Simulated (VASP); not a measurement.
# NbRh (P4/mmm) in VASP: further runs

Runs on NbRh. Level: r2SCAN. Tasks: single point.

Program: VASP 6.6.1. These are calculated values, not measurements. Logs are shortened: lines on timing, memory, paths and dates and some standing lists are left out, and cuts for length are marked.

## 1. The cell of the first run

The structure is tetragonal, space group P4/mmm (No. 123). Conventional cell: a = 2.615 Å, b = 2.615 Å, c = 3.961 Å, α = 90.00°, β = 90.00°, γ = 90.00°. Within 3.4 Å of Nb (site symmetry 4/mmm) lie 4 Nb at 2.61 Å and 8 Rh at 2.71 Å. Within 3.4 Å of Rh (site symmetry 4/mmm) lie 4 Rh at 2.61 Å and 8 Nb at 2.71 Å.

## 2. Single point, r2SCAN (strain -0.080 along x and y, +0.040 along z)

POSCAR

```
NbRh
1.0
    2.6146400000      0.0000000000      0.0000000000
    0.0000000000      2.6146400000      0.0000000000
    0.0000000000      0.0000000000      3.9613600000
Nb Rh
1 1
Direct
    0.0000000000      0.0000000000      0.0000000000
    0.5000000000      0.5000000000      0.5000000000
```

INCAR.step1

```
PREC     = Accurate       # precision mode
ENCUT    = 520            # plane-wave cutoff, eV
ISMEAR   = 0              # smearing method
SIGMA    = 0.15           # smearing width, eV
LREAL    = F              # projectors in reciprocal space
LASPH    = T              # aspherical terms in the spheres
NELM     = 60             # most SCF steps
NBANDS   = 21             # bands
GGA      = PE             # functional
ALGO     = Normal         # electronic algorithm
EDIFF    = 1E-4           # SCF threshold, eV
LWAVE    = T              # write WAVECAR
LCHARG   = F              # write CHGCAR
```

INCAR.step2

```
PREC     = Accurate       # precision mode
ENCUT    = 520            # plane-wave cutoff, eV
EDIFF    = 1E-7           # SCF threshold, eV
ISMEAR   = 0              # smearing method
SIGMA    = 0.15           # smearing width, eV
LREAL    = F              # projectors in reciprocal space
LASPH    = T              # aspherical terms in the spheres
NELM     = 60             # most SCF steps
ALGO     = Normal         # electronic algorithm
ISIF     = 2              # what is computed and relaxed
LWAVE    = F              # write WAVECAR
LCHARG   = F              # write CHGCAR
METAGGA  = R2SCAN         # meta-GGA
LMIXTAU  = T            
NBANDS   = 21             # bands
ISTART   = 1
```

KPOINTS

```
Automatic mesh
0
Gamma
  16 16 12
```

Potentials or basis: VASP PAW PBE potentials, release 64 (Nb_sv, Rh_pv).

Launch:

```sh
> cat potpaw_PBE.64/Nb_sv/POTCAR potpaw_PBE.64/Rh_pv/POTCAR > POTCAR
> cp INCAR.step1 INCAR
> mpirun -np 1 vasp_std > vasp.out
> cp INCAR.step2 INCAR
> mpirun -np 1 vasp_std > vasp.out
```

OUTCAR:

```text
PREC = Accurate
   ENCUT = 520
   EDIFF = 1E-7
   ISMEAR = 0
   LREAL = F
   LASPH = T
   NELM = 60
   ISIF = 2
   METAGGA = R2SCAN
   ISTART = 1

 ion  position               nearest neighbor table
   1  0.000  0.000  0.000-   2 2.71   2 2.71   2 2.71   2 2.71   2 2.71   2 2.71   2 2.71   2 2.71

   2  0.500  0.500  0.500-   1 2.71   1 2.71   1 2.71   1 2.71   1 2.71   1 2.71   1 2.71   1 2.71

  LATTYP: Found a simple tetragonal cell.
 ALAT       =     2.6146400000
 C/A-ratio  =     1.5150689961

  Lattice vectors:

 A1 = (   2.6146400000,   0.0000000000,   0.0000000000)
 A2 = (   0.0000000000,   2.6146400000,   0.0000000000)
 A3 = (   0.0000000000,   0.0000000000,   3.9613600000)

Analysis of symmetry for initial positions (statically):
=====================================================================
 Subroutine PRICEL returns:
 Original cell was already a primitive cell.

 Routine SETGRP: Setting up the symmetry group for a
 simple tetragonal supercell.

 Subroutine GETGRP returns: Found 16 space group operations
 (whereof 16 operations were pure point group operations)
 out of a pool of 16 trial point group operations.

The static configuration has the point symmetry D_4h.

Analysis of symmetry for dynamics (positions and initial velocities):
=====================================================================
 Subroutine PRICEL returns:
 Original cell was already a primitive cell.

 Routine SETGRP: Setting up the symmetry group for a
 simple tetragonal supercell.

 Subroutine GETGRP returns: Found 16 space group operations
 (whereof 16 operations were pure point group operations)
 out of a pool of 16 trial point group operations.

The dynamic configuration has the point symmetry D_4h.

 Subroutine INISYM returns: Found 16 space group operations
 (whereof 16 operations are pure point group operations),
 and found     1 'primitive' translations

----------------------------------------------------------------------------------------

                                     Primitive cell

  volume of cell :      27.0812

  direct lattice vectors                    reciprocal lattice vectors
     2.614640000  0.000000000  0.000000000     0.382461830  0.000000000  0.000000000
     0.000000000  2.614640000  0.000000000     0.000000000  0.382461830  0.000000000
     0.000000000  0.000000000  3.961360000     0.000000000  0.000000000  0.252438556

  length of vectors
     2.614640000  2.614640000  3.961360000     0.382461830  0.382461830  0.252438556

  position of ions in fractional coordinates (direct lattice)
     0.000000000  0.000000000  0.000000000
     0.500000000  0.500000000  0.500000000

  ion indices of the primitive-cell ions
   primitive index   ion index
                 1           1
                 2           2

----------------------------------------------------------------------------------------

 KPOINTS: Automatic mesh

Automatic generation of k-mesh.
 Grid dimensions read from file:
 generate k-points for:   16   16   12

 Generating k-lattice:

  Cartesian coordinates                     Fractional coordinates (reciprocal lattice)
     0.023903864  0.000000000  0.000000000     0.062500000  0.000000000  0.000000000
     0.000000000  0.023903864  0.000000000     0.000000000  0.062500000  0.000000000
     0.000000000  0.000000000  0.021036546     0.000000000  0.000000000  0.083333333

  Length of vectors
     0.023903864  0.023903864  0.021036546

  Shift w.r.t. Gamma in fractional coordinates (k-lattice)
     0.000000000  0.000000000  0.000000000

 Subroutine IBZKPT returns following result:
 ===========================================

 Found    315 irreducible k-points:

 Following reciprocal coordinates:
            Coordinates               Weight
  0.000000  0.000000  0.000000      1.000000
  0.062500  0.000000  0.000000      4.000000
  0.125000  0.000000  0.000000      4.000000
  0.187500  0.000000  0.000000      4.000000
  0.250000  0.000000  0.000000      4.000000
  0.312500  0.000000  0.000000      4.000000
[... 16 lines left out ...]
  0.437500  0.125000  0.000000      8.000000
  0.500000  0.125000  0.000000      4.000000
 [... further k-points ...]
   k-points           NKPTS =    315   k-points in BZ     NKDIM =    315   number of bands    NBANDS=     21
   number of dos      NEDOS =    301   number of ions     NIONS =      2
   total plane-waves  NPLWV =  12000
   dimension x,y,z NGX =    20 NGY =   20 NGZ =   30
   dimension x,y,z NGXF=    40 NGYF=   40 NGZF=   60
   ions per type =               1   1
   NGX,Y,Z   is equivalent  to a cutoff of  12.72, 12.72, 12.59 a.u.
   NGXF,Y,Z  is equivalent  to a cutoff of  25.43, 25.43, 25.18 a.u.
 SYSTEM =  unknown system
   PREC   = accura    normal or accurate (medium, high low for compatibility)
   ISTART =      1    job   : 0-new  1-cont  2-samecut
   ICHARG =      0    charge: 1-file 2-atom 10-const
   ISPIN  =      1    spin polarized calculation?
   LNONCOLLINEAR =      F non collinear calculations
   LSORBIT =      F    spin-orbit coupling
   LASPH  =      T    aspherical Exc in radial PAW
   ENCUT  =  520.0 eV  38.22 Ry    6.18 a.u.   4.86  4.86  7.37*2*pi/ulx,y,z
   NELM   =     60;   NELMIN=  2; NELMDL=  0     # of ELM steps
   EDIFF  = 0.1E-06   stopping-criterion for ELM
   LREAL  =      F    real-space projection
   EDIFFG = 0.1E-05   stopping-criterion for IOM
   NSW    =      0    number of steps for IOM
   IBRION =     -1    ionic relax: 0-MD 1-quasi-New 2-CG
   NFREE  =      0    steps in history (QN), initial steepest desc. (CG)
   ISIF   =      2    stress and relaxation
   ISYM   =      2    0-nonsym 1-usesym 2-fastsym
   POTIM  = 0.5000    time-step for ionic-motion
   TEBEG  =    0.0;   TEEND  =   0.0 temperature during run
   PSTRESS=    0.0 pullay stress
   NELECT =      28.0000    total number of electrons
   NUPDOWN=      -1.0000    fix difference up-down
   EMIN   =  10.00;   EMAX   =-10.00  energy-range for DOS
   EFERMI =   0.00;   METHOD = LEGACY
   ISMEAR =     0;   SIGMA  =   0.15  broadening in eV -4-tet -1-fermi 0-gaus
   EFERMI_NEDOS =   21; number of points for ismear=-14 and -15
   IALGO  =     38    algorithm
   IMIX   =      4    mixing-type and parameters
     AMIX     =   0.40;   BMIX     =  1.00
     AMIX_MAG =   1.60;   BMIX_MAG =  1.00
  volume/ion in A,a.u.               =      13.54        91.38
  Fermi-wavevector in a.u.,A,eV,Ry     =   1.655407  3.128266 37.285032  2.740373
  Thomas-Fermi vector in A             =   2.743508
   LORBIT       =      0    0 simple, 1 ext, 2 COOP (PROOUT), +10 PAW based schemes
   METAGGA = R2SCAN    functional components
   LHFCALC =     F    Hartree Fock is set to
   AEXX    =    0.0000 exact exchange contribution
   IVDW    =     0    specifies the selected vdW correction
   LEPSILON=     F    determine dielectric tensor
   LRPA    =     F    only Hartree local field effects (RPA)
 non-spin polarized calculation
 Gauss-broadening in eV      SIGMA  =   0.15
  energy-cutoff  :      520.00
  volume of cell :       27.08
 maximum number of plane-waves:       744
 NGX is ok and might be reduce to    20
   NGX =  9   NGY =  9   NGZ = 15

 number of electron      27.9999995 magnetization

 Free energy of the ion-electron system (eV)
  ---------------------------------------------------
  ext. energy  EPLUGINS =         0.00000000
  ---------------------------------------------------
  free energy    TOTEN  =       -49.20132633 eV

  energy without entropy =      -49.18140922  energy(sigma->0) =      -49.19136777

 E-fermi :  14.0739     XC(G=0): -15.3804

 val. band max:       14.0737933463   @ k =   0.4375   0.1250   0.0000
 cond. band min:      14.0752580367   @ k =   0.5000   0.2500   0.1667
 fundamental gap:      0.0014646904
 Fermi energy:        14.0738670449

 k-point     1 :       0.0000    0.0000    0.0000
  band No.  band energies     occupation
      1     -42.4483      2.00000
      2     -33.9967      2.00000
      3     -33.5324      2.00000
      4     -33.5324      2.00000
      5     -17.8167      2.00000
      6     -16.7363      2.00000
[... 13 lines left out ...]
     20      28.6884      0.00000
     21      29.3883      0.00000

 k-point     2 :       0.0625    0.0000    0.0000
  band No.  band energies     occupation
      1     -42.4372      2.00000
      2     -33.9937      2.00000
      3     -33.5545      2.00000
      4     -33.5304      2.00000
      5     -17.8094      2.00000
      6     -16.8266      2.00000
[... 13 lines left out ...]
     20      28.8188      0.00000
     21      28.9669      0.00000

 k-point     3 :       0.1250    0.0000    0.0000
  band No.  band energies     occupation
      1     -42.4054      2.00000
      2     -33.9851      2.00000
      3     -33.6170      2.00000
      4     -33.5248      2.00000
      5     -17.7886      2.00000
      6     -17.0788      2.00000
[... 13 lines left out ...]
     20      27.6706      0.00000
     21      29.6184      0.00000

 k-point     4 :       0.1875    0.0000    0.0000
  band No.  band energies     occupation
      1     -42.3574      2.00000
      2     -33.9722      2.00000
      3     -33.7098      2.00000
      4     -33.5164      2.00000
      5     -17.7574      2.00000
      6     -17.4437      2.00000
[... 13 lines left out ...]
     20      26.3355      0.00000
     21      29.1813      0.00000

 k-point     5 :       0.2500    0.0000    0.0000
  band No.  band energies     occupation
      1     -42.3002      2.00000
      2     -33.9570      2.00000
      3     -33.8179      2.00000
      4     -33.5065      2.00000
      5     -17.8569      2.00000
      6     -17.7202      2.00000
[... 13 lines left out ...]
     20      25.0795      0.00000
     21      28.6142      0.00000
[... 382 lines left out ...]
     20      26.6511      0.00000
     21      28.1994      0.00000

 k-point    22 :       0.3750    0.1250    0.0000
  band No.  band energies     occupation
      1     -42.1497      2.00000
      2     -34.0061      2.00000
      3     -33.9190      2.00000
      4     -33.5722      2.00000
      5     -18.5298      2.00000
      6     -17.6116      2.00000
[... 13 lines left out ...]
     20      27.7829      0.00000
     21      28.0394      0.00000

 k-point    23 :       0.4375    0.1250    0.0000
  band No.  band energies     occupation
      1     -42.1161      2.00000
      2     -34.0653      2.00000
      3     -33.9106      2.00000
      4     -33.5665      2.00000
      5     -18.7394      2.00000
      6     -17.5887      2.00000
[... 13 lines left out ...]
     20      27.5082      0.00000
     21      29.4418      0.00000

 k-point    24 :       0.5000    0.1250    0.0000
  band No.  band energies     occupation
      1     -42.1043      2.00000
      2     -34.0860      2.00000
      3     -33.9076      2.00000
      4     -33.5645      2.00000
      5     -18.8120      2.00000
      6     -17.5806      2.00000
[... 13 lines left out ...]
     20      27.4254      0.00000
     21      30.5539      0.00000

 [... further k-points ...]

------------------------ aborting loop because EDIFF is reached ----------------------------------------

  FORCE on cell =-STRESS in cart. coord.  units (eV):
  Direction    XX          YY          ZZ          XY          YZ          ZX
  --------------------------------------------------------------------------------------
  -------------------------------------------------------------------------------------
  Total        9.2906245      9.2906245      4.6465408      0.0000000     -0.0000000     -0.0000000
  in kB      549.6514447    549.6514447    274.8984083      0.0000000     -0.0000000     -0.0000000
  external PRESSURE =     458.0670993 kB  Pullay stress =       0.0000000 kB

 VOLUME and BASIS-vectors are now :
 -----------------------------------------------------------------------------
  energy-cutoff  :      520.00
  volume of cell :       27.08
      direct lattice vectors                 reciprocal lattice vectors
     2.614640000  0.000000000  0.000000000     0.382461830  0.000000000  0.000000000
     0.000000000  2.614640000  0.000000000     0.000000000  0.382461830  0.000000000
     0.000000000  0.000000000  3.961360000     0.000000000  0.000000000  0.252438556

 POSITION                                       TOTAL-FORCE (eV/Angst)
 -----------------------------------------------------------------------------------
      0.00000      0.00000      0.00000         0.000000      0.000000      0.000000
      1.30732      1.30732      1.98068         0.000000      0.000000      0.000000
 -----------------------------------------------------------------------------------
    total drift:                               -0.000000      0.000000      0.000000

  FREE ENERGIE OF THE ION-ELECTRON SYSTEM (eV)
  ---------------------------------------------------
  free  energy   TOTEN  =       -49.2013263310 eV

  energy  without entropy=      -49.1814092153  energy(sigma->0) =      -49.19136777
```

Wall time 26 min (1 thread of Intel Xeon 8259CL, shared host); peak memory 0.25 GiB.

Results:

| Quantity | Value |
| --- | --- |
| Free energy | -49.2013 eV |
| Pressure | 45.8 GPa |
| Band gap on the k mesh | zero (bands 14 and 15 overlap by 5.20 eV) |

Levels at points of the mesh, in eV from the Fermi level:
| k point | band 11 | band 12 | band 13 | band 14 | band 15 | band 16 | band 17 | band 18 |
| --- | --- | --- | --- | --- | --- | --- | --- | --- |
| (0.00, 0.00, 0.00) | -2.16 | -2.16 | -2.16 | 0.05 | 0.55 | 3.83 | 5.30 | 5.30 |
| (0.50, 0.00, 0.00) | -2.83 | -2.71 | -1.84 | -1.69 | -1.04 | 1.99 | 4.08 | 4.47 |
| (0.50, 0.50, 0.00) | -6.05 | 1.75 | 1.77 | 3.88 | 3.88 | 5.20 | 5.20 | 5.22 |
| (0.00, 0.00, 0.50) | -3.43 | -2.29 | -1.32 | -1.32 | 0.13 | 0.28 | 3.11 | 3.11 |
| (0.50, 0.00, 0.50) | -2.36 | -1.93 | -1.31 | 1.45 | 2.15 | 2.45 | 3.61 | 5.22 |
| (0.50, 0.50, 0.50) | -3.80 | -2.13 | -2.13 | -1.68 | 1.75 | 3.03 | 8.59 | 11.43 |

Caveat: the cell differs from its parent crystal (strain -0.080 along x and y, +0.040 along z); the stress differs along the axes, from 27 to 55 GPa; the PAW data sets were made with another functional, which shifts forces and pressure a little.

## 3. Single point, r2SCAN (strain -0.080 along x and y, +0.080 along z)

POSCAR: that of step 2 with these lines changed.

```diff
@@ -4,3 +4,3 @@
     0.0000000000      2.6146400000      0.0000000000
-    0.0000000000      0.0000000000      3.9613600000
+    0.0000000000      0.0000000000      4.1137200000
 Nb Rh
```

INCAR.step1

```
SYSTEM = NbRh
PREC = Accurate ; ENCUT = 520
ISMEAR = 0 ; SIGMA = 0.15
LREAL = .False. ; LASPH = .True.
NELM = 60 ; NBANDS = 21
GGA = PE ; ALGO = Normal
EDIFF = 1E-4 ; LWAVE = .True.
LCHARG = .False.
```

INCAR.step2

```
SYSTEM = NbRh
PREC = Accurate ; ENCUT = 520
EDIFF = 1E-7 ; ISMEAR = 0
SIGMA = 0.15 ; LREAL = .False.
LASPH = .True. ; NELM = 60
ALGO = Normal ; ISIF = 2
LWAVE = .False. ; LCHARG = .False.
METAGGA = R2SCAN ; LMIXTAU = .True.
NBANDS = 21 ; ISTART = 1
```

KPOINTS

```
regular mesh
0
Gamma
  16 16 12
  0 0 0
```

Potentials or basis: VASP PAW PBE potentials, release 64 (Nb_sv, Rh_pv).

Launch:

```sh
> cat potpaw_PBE.64/Nb_sv/POTCAR potpaw_PBE.64/Rh_pv/POTCAR > POTCAR
> cp INCAR.step1 INCAR
> mpirun -np 1 vasp_std > vasp.out
> cp INCAR.step2 INCAR
> mpirun -np 1 vasp_std > vasp.out
```

It took 22 min on 1 thread of Intel Xeon 8259CL, shared host; peak memory 0.26 GiB.

Results (log left out):

```
Free energy            : -49.3195 eV
Pressure               : 31.7 GPa
Band gap on the k mesh : zero (bands 14 and 15 overlap by 4.55 eV)
```

Stress tensor (GPa, compression positive):
```
42.86  0.00  0.00
 0.00 42.86  0.00
 0.00  0.00  9.28
```

Levels at points of the mesh, in eV from the Fermi level:
```csv
k point,band 11,band 12,band 13,band 14,band 15,band 16,band 17,band 18
"(0.00, 0.00, 0.00)",-2.34,-1.84,-1.84,0.13,0.22,3.10,5.08,5.08
"(0.50, 0.00, 0.00)",-2.77,-2.71,-1.67,-1.55,-0.84,2.09,4.18,4.44
"(0.50, 0.50, 0.00)",-5.69,1.53,1.84,3.40,3.40,4.97,5.25,5.25
"(0.00, 0.00, 0.50)",-3.35,-2.45,-1.13,-1.13,-0.10,0.27,3.25,3.25
"(0.50, 0.00, 0.50)",-2.06,-1.54,-1.43,1.36,2.16,2.31,3.36,5.05
"(0.50, 0.50, 0.50)",-3.66,-1.96,-1.96,-1.59,1.85,2.88,8.58,11.31
```

Caveat: the cell differs from its parent crystal (strain -0.080 along x and y, +0.080 along z); the stress differs along the axes, from 9 to 43 GPa; the PAW data sets were made with another functional, which shifts forces and pressure a little.
